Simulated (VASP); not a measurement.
# YS in VASP: a series of runs

Runs on YS. Level: PBEsol. Tasks: single point.

All numbers are computed with VASP 6.6.1; they aren't measurements. Logs are shortened: lines on timing, memory, paths and dates and some standing lists are left out, and cuts for length are marked.

## (1) The cell of the first run

Symmetry: Fm-3m, No. 225, cubic system. Conventional cell: a = 5.048 Å, b = 5.048 Å, c = 5.048 Å, α = 90.00°, β = 90.00°, γ = 90.00°. Y (site symmetry m-3m) has 6 S at 2.52 Å within 3.3 Å. Within 3.3 Å of S (site symmetry m-3m) lie 6 Y at 2.52 Å.

## (2) Single point, PBEsol (strain -0.080 along x and y, -0.080 along z)

Contents of INCAR:

```
SYSTEM = YS
  PREC = Accurate
  ENCUT = 520
  EDIFF = 1E-6
  ISMEAR = 0
  SIGMA = 0.15
  LREAL = .FALSE.
  LASPH = .TRUE.
  NELM = 60
  ALGO = Normal
  ISIF = 2
  LWAVE = .FALSE.
  LCHARG = .FALSE.
  GGA = PS
  NBANDS = 16
```

Contents of KPOINTS:

```
Automatic mesh
0
G
  16 16 16
  0 0 0
```

Contents of POSCAR:

```
YS
1.0
    0.0000000000      2.5241580000      2.5241580000
    2.5241580000      0.0000000000      2.5241580000
    2.5241580000      2.5241580000      0.0000000000
Y S
1 1
Direct
    0.5000000000      0.5000000000      0.5000000000
    0.0000000000      0.0000000000      0.0000000000
```

Potentials or basis: VASP PAW PBE potentials, release 64 (Y_sv, S).

Run with:

```console
> cat potpaw_PBE.64/Y_sv/POTCAR potpaw_PBE.64/S/POTCAR > POTCAR
> mpirun -np 1 vasp_std > vasp.out
```

OUTCAR:

```text
SYSTEM = YS
   PREC = Accurate
   ENCUT = 520
   EDIFF = 1E-6
   ISMEAR = 0
   LREAL = .FALSE.
   LASPH = .TRUE.
   NELM = 60
   ISIF = 2
   GGA = PS

 ion  position               nearest neighbor table
   1  0.500  0.500  0.500-   2 2.52   2 2.52   2 2.52   2 2.52   2 2.52   2 2.52
   2  0.000  0.000  0.000-   1 2.52   1 2.52   1 2.52   1 2.52   1 2.52   1 2.52

  LATTYP: Found a face centered cubic cell.
 ALAT       =     5.0483160000

  Lattice vectors:

 A1 = (   0.0000000000,   2.5241580000,   2.5241580000)
 A2 = (   2.5241580000,   0.0000000000,   2.5241580000)
 A3 = (   2.5241580000,   2.5241580000,   0.0000000000)

Analysis of symmetry for initial positions (statically):
=====================================================================
 Subroutine PRICEL returns:
 Original cell was already a primitive cell.

 Routine SETGRP: Setting up the symmetry group for a
 face centered cubic supercell.

 Subroutine GETGRP returns: Found 48 space group operations
 (whereof 48 operations were pure point group operations)
 out of a pool of 48 trial point group operations.

The static configuration has the point symmetry O_h .

Analysis of symmetry for dynamics (positions and initial velocities):
=====================================================================
 Subroutine PRICEL returns:
 Original cell was already a primitive cell.

 Routine SETGRP: Setting up the symmetry group for a
 face centered cubic supercell.

 Subroutine GETGRP returns: Found 48 space group operations
 (whereof 48 operations were pure point group operations)
 out of a pool of 48 trial point group operations.

The dynamic configuration has the point symmetry O_h .

 Subroutine INISYM returns: Found 48 space group operations
 (whereof 48 operations are pure point group operations),
 and found     1 'primitive' translations

----------------------------------------------------------------------------------------

                                     Primitive cell

  volume of cell :      32.1647

  direct lattice vectors                    reciprocal lattice vectors
     0.000000000  2.524158000  2.524158000    -0.198085857  0.198085857  0.198085857
     2.524158000  0.000000000  2.524158000     0.198085857 -0.198085857  0.198085857
     2.524158000  2.524158000  0.000000000     0.198085857  0.198085857 -0.198085857

  length of vectors
     3.569698477  3.569698477  3.569698477     0.343094768  0.343094768  0.343094768

  position of ions in fractional coordinates (direct lattice)
     0.500000000  0.500000000  0.500000000
     0.000000000  0.000000000  0.000000000

  ion indices of the primitive-cell ions
   primitive index   ion index
                 1           1
                 2           2

----------------------------------------------------------------------------------------

 KPOINTS: Automatic mesh

Automatic generation of k-mesh.
 Grid dimensions read from file:
 generate k-points for:   16   16   16

 Generating k-lattice:

  Cartesian coordinates                     Fractional coordinates (reciprocal lattice)
    -0.012380366  0.012380366  0.012380366     0.062500000  0.000000000  0.000000000
     0.012380366 -0.012380366  0.012380366     0.000000000  0.062500000  0.000000000
     0.012380366  0.012380366 -0.012380366     0.000000000  0.000000000  0.062500000

  Length of vectors
     0.021443423  0.021443423  0.021443423

  Shift w.r.t. Gamma in fractional coordinates (k-lattice)
     0.000000000  0.000000000  0.000000000

 Subroutine IBZKPT returns following result:
 ===========================================

 Found    145 irreducible k-points:

 Following reciprocal coordinates:
            Coordinates               Weight
  0.000000  0.000000  0.000000      1.000000
  0.062500  0.000000  0.000000      8.000000
  0.125000  0.000000  0.000000      8.000000
  0.187500  0.000000  0.000000      8.000000
  0.250000  0.000000  0.000000      8.000000
  0.312500  0.000000  0.000000      8.000000
[... 16 lines left out ...]
 -0.125000  0.062500  0.000000     24.000000
 -0.062500  0.062500  0.000000     12.000000
 [... further k-points ...]
   k-points           NKPTS =    145   k-points in BZ     NKDIM =    145   number of bands    NBANDS=     16
   number of dos      NEDOS =    301   number of ions     NIONS =      2
   total plane-waves  NPLWV =  21952
   dimension x,y,z NGX =    28 NGY =   28 NGZ =   28
   dimension x,y,z NGXF=    56 NGYF=   56 NGZF=   56
   ions per type =               1   1
   NGX,Y,Z   is equivalent  to a cutoff of  13.04, 13.04, 13.04 a.u.
   NGXF,Y,Z  is equivalent  to a cutoff of  26.08, 26.08, 26.08 a.u.
 SYSTEM =  YS
   PREC   = accura    normal or accurate (medium, high low for compatibility)
   ISTART =      0    job   : 0-new  1-cont  2-samecut
   ICHARG =      2    charge: 1-file 2-atom 10-const
   ISPIN  =      1    spin polarized calculation?
   LNONCOLLINEAR =      F non collinear calculations
   LSORBIT =      F    spin-orbit coupling
   LASPH  =      T    aspherical Exc in radial PAW
   ENCUT  =  520.0 eV  38.22 Ry    6.18 a.u.   6.64  6.64  6.64*2*pi/ulx,y,z
   NELM   =     60;   NELMIN=  2; NELMDL= -5     # of ELM steps
   EDIFF  = 0.1E-05   stopping-criterion for ELM
   LREAL  =      F    real-space projection
   EDIFFG = 0.1E-04   stopping-criterion for IOM
   NSW    =      0    number of steps for IOM
   IBRION =     -1    ionic relax: 0-MD 1-quasi-New 2-CG
   NFREE  =      0    steps in history (QN), initial steepest desc. (CG)
   ISIF   =      2    stress and relaxation
   ISYM   =      2    0-nonsym 1-usesym 2-fastsym
   POTIM  = 0.5000    time-step for ionic-motion
   TEBEG  =    0.0;   TEEND  =   0.0 temperature during run
   PSTRESS=    0.0 pullay stress
   NELECT =      17.0000    total number of electrons
   NUPDOWN=      -1.0000    fix difference up-down
   EMIN   =  10.00;   EMAX   =-10.00  energy-range for DOS
   EFERMI =   0.00;   METHOD = LEGACY
   ISMEAR =     0;   SIGMA  =   0.15  broadening in eV -4-tet -1-fermi 0-gaus
   EFERMI_NEDOS =   21; number of points for ismear=-14 and -15
   IALGO  =     38    algorithm
   IMIX   =      4    mixing-type and parameters
     AMIX     =   0.40;   BMIX     =  1.00
     AMIX_MAG =   1.60;   BMIX_MAG =  1.00
  volume/ion in A,a.u.               =      16.08       108.53
  Fermi-wavevector in a.u.,A,eV,Ry     =   1.323624  2.501287 23.837138  1.751980
  Thomas-Fermi vector in A             =   2.453218
   LORBIT       =      0    0 simple, 1 ext, 2 COOP (PROOUT), +10 PAW based schemes
   GGA     = PS    functional components
   LHFCALC =     F    Hartree Fock is set to
   AEXX    =    0.0000 exact exchange contribution
   IVDW    =     0    specifies the selected vdW correction
   LEPSILON=     F    determine dielectric tensor
   LRPA    =     F    only Hartree local field effects (RPA)
 non-spin polarized calculation
 Gauss-broadening in eV      SIGMA  =   0.15
  energy-cutoff  :      520.00
  volume of cell :       32.16
 maximum number of plane-waves:       893
   NGX = 13   NGY = 13   NGZ = 13

 number of electron      17.0000001 magnetization

 Free energy of the ion-electron system (eV)
  ---------------------------------------------------
  ext. energy  EPLUGINS =         0.00000000
  ---------------------------------------------------
  free energy    TOTEN  =       -14.61301641 eV

  energy without entropy =      -14.60555855  energy(sigma->0) =      -14.60928748

 E-fermi :   8.6852     XC(G=0): -11.8711

 val. band max:        8.6734397268   @ k =   0.3750   0.1250   0.0000
 cond. band min:       8.6968249810   @ k =  -0.1250   0.0625   0.0000
 fundamental gap:      0.0233852541
 Fermi energy:         8.6851682340

 k-point     1 :       0.0000    0.0000    0.0000
  band No.  band energies     occupation
      1     -33.6319      2.00000
      2     -13.5736      2.00000
      3     -13.5736      2.00000
      4     -13.5736      2.00000
      5      -7.0750      2.00000
      6       5.6189      2.00000
[... 8 lines left out ...]
     15      15.8986      0.00000
     16      24.2363      0.00000

 k-point     2 :       0.0625    0.0000    0.0000
  band No.  band energies     occupation
      1     -33.6280      2.00000
      2     -13.6304      2.00000
      3     -13.5765      2.00000
      4     -13.5765      2.00000
      5      -6.9820      2.00000
      6       5.3048      2.00000
[... 8 lines left out ...]
     15      16.1544      0.00000
     16      23.7421      0.00000

 k-point     3 :       0.1250    0.0000    0.0000
  band No.  band energies     occupation
      1     -33.6168      2.00000
      2     -13.7856      2.00000
      3     -13.5847      2.00000
      4     -13.5847      2.00000
      5      -6.7202      2.00000
      6       4.5706      2.00000
[... 8 lines left out ...]
     15      16.8769      0.00000
     16      22.6303      0.00000

 k-point     4 :       0.1875    0.0000    0.0000
  band No.  band energies     occupation
      1     -33.6000      2.00000
      2     -14.0023      2.00000
      3     -13.5970      2.00000
      4     -13.5970      2.00000
      5      -6.3322      2.00000
      6       3.6913      2.00000
[... 8 lines left out ...]
     15      17.9112      0.00000
     16      21.4906      0.00000

 k-point     5 :       0.2500    0.0000    0.0000
  band No.  band energies     occupation
      1     -33.5800      2.00000
      2     -14.2386      2.00000
      3     -13.6113      2.00000
      4     -13.6113      2.00000
      5      -5.8718      2.00000
      6       2.8124      2.00000
[... 8 lines left out ...]
     15      18.7909      0.00000
     16      20.5119      0.00000

 k-point     6 :       0.3125    0.0000    0.0000
  band No.  band energies     occupation
      1     -33.5599      2.00000
      2     -14.4579      2.00000
      3     -13.6255      2.00000
      4     -13.6255      2.00000
      5      -5.3955      2.00000
      6       2.0138      2.00000
[... 8 lines left out ...]
     15      19.0702      0.00000
     16      19.0702      0.00000

 k-point     7 :       0.3750    0.0000    0.0000
  band No.  band energies     occupation
      1     -33.5428      2.00000
      2     -14.6329      2.00000
      3     -13.6375      2.00000
      4     -13.6375      2.00000
      5      -4.9652      2.00000
      6       1.3585      2.00000
[... 8 lines left out ...]
     15      17.7955      0.00000
     16      17.7955      0.00000

 k-point     8 :       0.4375    0.0000    0.0000
  band No.  band energies     occupation
      1     -33.5314      2.00000
      2     -14.7450      2.00000
      3     -13.6455      2.00000
      4     -13.6455      2.00000
      5      -4.6546      2.00000
      6       0.9154      2.00000
[... 8 lines left out ...]
     15      17.4201      0.00000
     16      17.4201      0.00000

 k-point     9 :       0.5000    0.0000    0.0000
  band No.  band energies     occupation
      1     -33.5273      2.00000
      2     -14.7836      2.00000
      3     -13.6482      2.00000
      4     -13.6482      2.00000
      5      -4.5391      2.00000
      6       0.7562      2.00000
[... 8 lines left out ...]
     15      17.8517      0.00000
     16      17.8517      0.00000
[... 172 lines left out ...]
 k-point    19 :      -0.3750    0.0625    0.0000
  band No.  band energies     occupation
      1     -33.5365      2.00000
      2     -14.6619      2.00000
      3     -13.6810      2.00000
      4     -13.6344      2.00000
      5      -4.8791      2.00000
      6       1.2228      2.00000
[... 8 lines left out ...]
     15      17.4040      0.00000
     16      17.8006      0.00000

 k-point    20 :      -0.3125    0.0625    0.0000
  band No.  band energies     occupation
      1     -33.5517      2.00000
      2     -14.5120      2.00000
      3     -13.6746      2.00000
      4     -13.6176      2.00000
      5      -5.2500      2.00000
      6       1.7589      2.00000
[... 8 lines left out ...]
     15      18.3248      0.00000
     16      19.0954      0.00000

 k-point    21 :      -0.2500    0.0625    0.0000
  band No.  band energies     occupation
      1     -33.5708      2.00000
      2     -14.3133      2.00000
      3     -13.6617      2.00000
      4     -13.6007      2.00000
      5      -5.6914      2.00000
      6       2.4477      2.00000
[... 8 lines left out ...]
     15      18.9890      0.00000
     16      19.4487      0.00000

 k-point    22 :      -0.1875    0.0625    0.0000
  band No.  band energies     occupation
      1     -33.5907      2.00000
      2     -14.0898      2.00000
      3     -13.6438      2.00000
      4     -13.5862      2.00000
      5      -6.1402      2.00000
      6       3.2273      2.00000
[... 8 lines left out ...]
     15      18.4104      0.00000
     16      20.3795      0.00000

 k-point    23 :      -0.1250    0.0625    0.0000
  band No.  band energies     occupation
      1     -33.6086      2.00000
      2     -13.8747      2.00000
      3     -13.6227      2.00000
      4     -13.5765      2.00000
      5      -6.5395      2.00000
      6       4.0332      2.00000
[... 8 lines left out ...]
     15      17.3876      0.00000
     16      21.6058      0.00000

 k-point    24 :      -0.0625    0.0625    0.0000
  band No.  band energies     occupation
      1     -33.6217      2.00000
      2     -13.7093      2.00000
      3     -13.5991      2.00000
      4     -13.5731      2.00000
      5      -6.8354      2.00000
      6       4.7801      2.00000
[... 8 lines left out ...]
     15      16.5621      0.00000
     16      22.8950      0.00000

 [... further k-points ...]
[... 5 lines left out ...]
  --------------------------------------------------------------------------------------
  -------------------------------------------------------------------------------------
  Total        8.0376865      8.0376865      8.0376865     -0.0000000     -0.0000000      0.0000000
  in kB      400.3704727    400.3704727    400.3704727     -0.0000000     -0.0000000      0.0000000
  external PRESSURE =     400.3704727 kB  Pullay stress =       0.0000000 kB

 VOLUME and BASIS-vectors are now :
 -----------------------------------------------------------------------------
  energy-cutoff  :      520.00
  volume of cell :       32.16
      direct lattice vectors                 reciprocal lattice vectors
     0.000000000  2.524158000  2.524158000    -0.198085857  0.198085857  0.198085857
     2.524158000  0.000000000  2.524158000     0.198085857 -0.198085857  0.198085857
     2.524158000  2.524158000  0.000000000     0.198085857  0.198085857 -0.198085857

 POSITION                                       TOTAL-FORCE (eV/Angst)
 -----------------------------------------------------------------------------------
      2.52416      2.52416      2.52416         0.000000      0.000000      0.000000
      0.00000      0.00000      0.00000        -0.000000     -0.000000     -0.000000
 -----------------------------------------------------------------------------------
    total drift:                                0.000000      0.000000      0.000000

  FREE ENERGIE OF THE ION-ELECTRON SYSTEM (eV)
  ---------------------------------------------------
  free  energy   TOTEN  =       -14.6130164133 eV

  energy  without entropy=      -14.6055585465  energy(sigma->0) =      -14.60928748
```

Run time: 92 s. Hardware: 1 thread of Intel Xeon 8259CL, shared host; peak memory 0.23 GiB.

Results:

```
Free energy            : -14.6130 eV
Pressure               : 40.0 GPa
Band gap on the k mesh : zero (an odd number of electrons rules out a gap without spin polarisation)
```

Caveat: the cell differs from its parent crystal (strain -0.080 along x and y, -0.080 along z); the cell stands under pressure; the PAW data sets were made with another functional, which shifts forces and pressure a little.

## (3) Single point, PBEsol (strain -0.040 along x and y, -0.040 along z)

Contents of INCAR:

```
SYSTEM = YS
PREC = Accurate
ENCUT = 520
EDIFF = 1E-7
ISMEAR = 0
SIGMA = 0.15
LREAL = .False.
LASPH = .True.
NELM = 60
ALGO = Normal
ISIF = 2
LWAVE = .False.
LCHARG = .False.
GGA = PS
NBANDS = 16
```

Contents of KPOINTS:

```
regular mesh
0
Gamma
  16 16 16
  0 0 0
```

Contents of POSCAR:

```
YS
1.0
    0.0000000000      2.6339040000      2.6339040000
    2.6339040000      0.0000000000      2.6339040000
    2.6339040000      2.6339040000      0.0000000000
Y S
1 1
Direct
    0.5000000000      0.5000000000      0.5000000000
    0.0000000000      0.0000000000      0.0000000000
```

Potentials or basis: VASP PAW PBE potentials, release 64 (Y_sv, S).

Run with:

```console
> cat potpaw_PBE.64/Y_sv/POTCAR potpaw_PBE.64/S/POTCAR > POTCAR
> mpirun -np 1 vasp_std > vasp.out
```

Run time: 2.2 min. Hardware: 1 thread of Intel Xeon 8259CL, shared host; peak memory 0.24 GiB.

It converged, with:

```
Free energy            : -15.3164 eV
Pressure               : 13.9 GPa
Band gap on the k mesh : zero (an odd number of electrons rules out a gap without spin polarisation)
```

Levels at points of the mesh, in eV from the Fermi level:
```tsv
k point	band 7	band 8	band 9	band 10	band 11	band 12
(0.00, 0.00, 0.00)	-3.28	-3.28	-0.28	-0.28	-0.28	0.70
(0.50, 0.00, 0.00)	-5.54	-5.54	2.31	3.29	3.30	3.30
(0.50, 0.50, 0.00)	-3.99	-3.99	-2.75	2.17	4.02	4.53
```

Caveat: the cell differs from its parent crystal (strain -0.040 along x and y, -0.040 along z); the cell stands under pressure; the PAW data sets were made with another functional, which shifts forces and pressure a little.

(Continued in part 2 of 2.)

The gap in the log of VASP goes by the Fermi energy; the results here count the filled bands.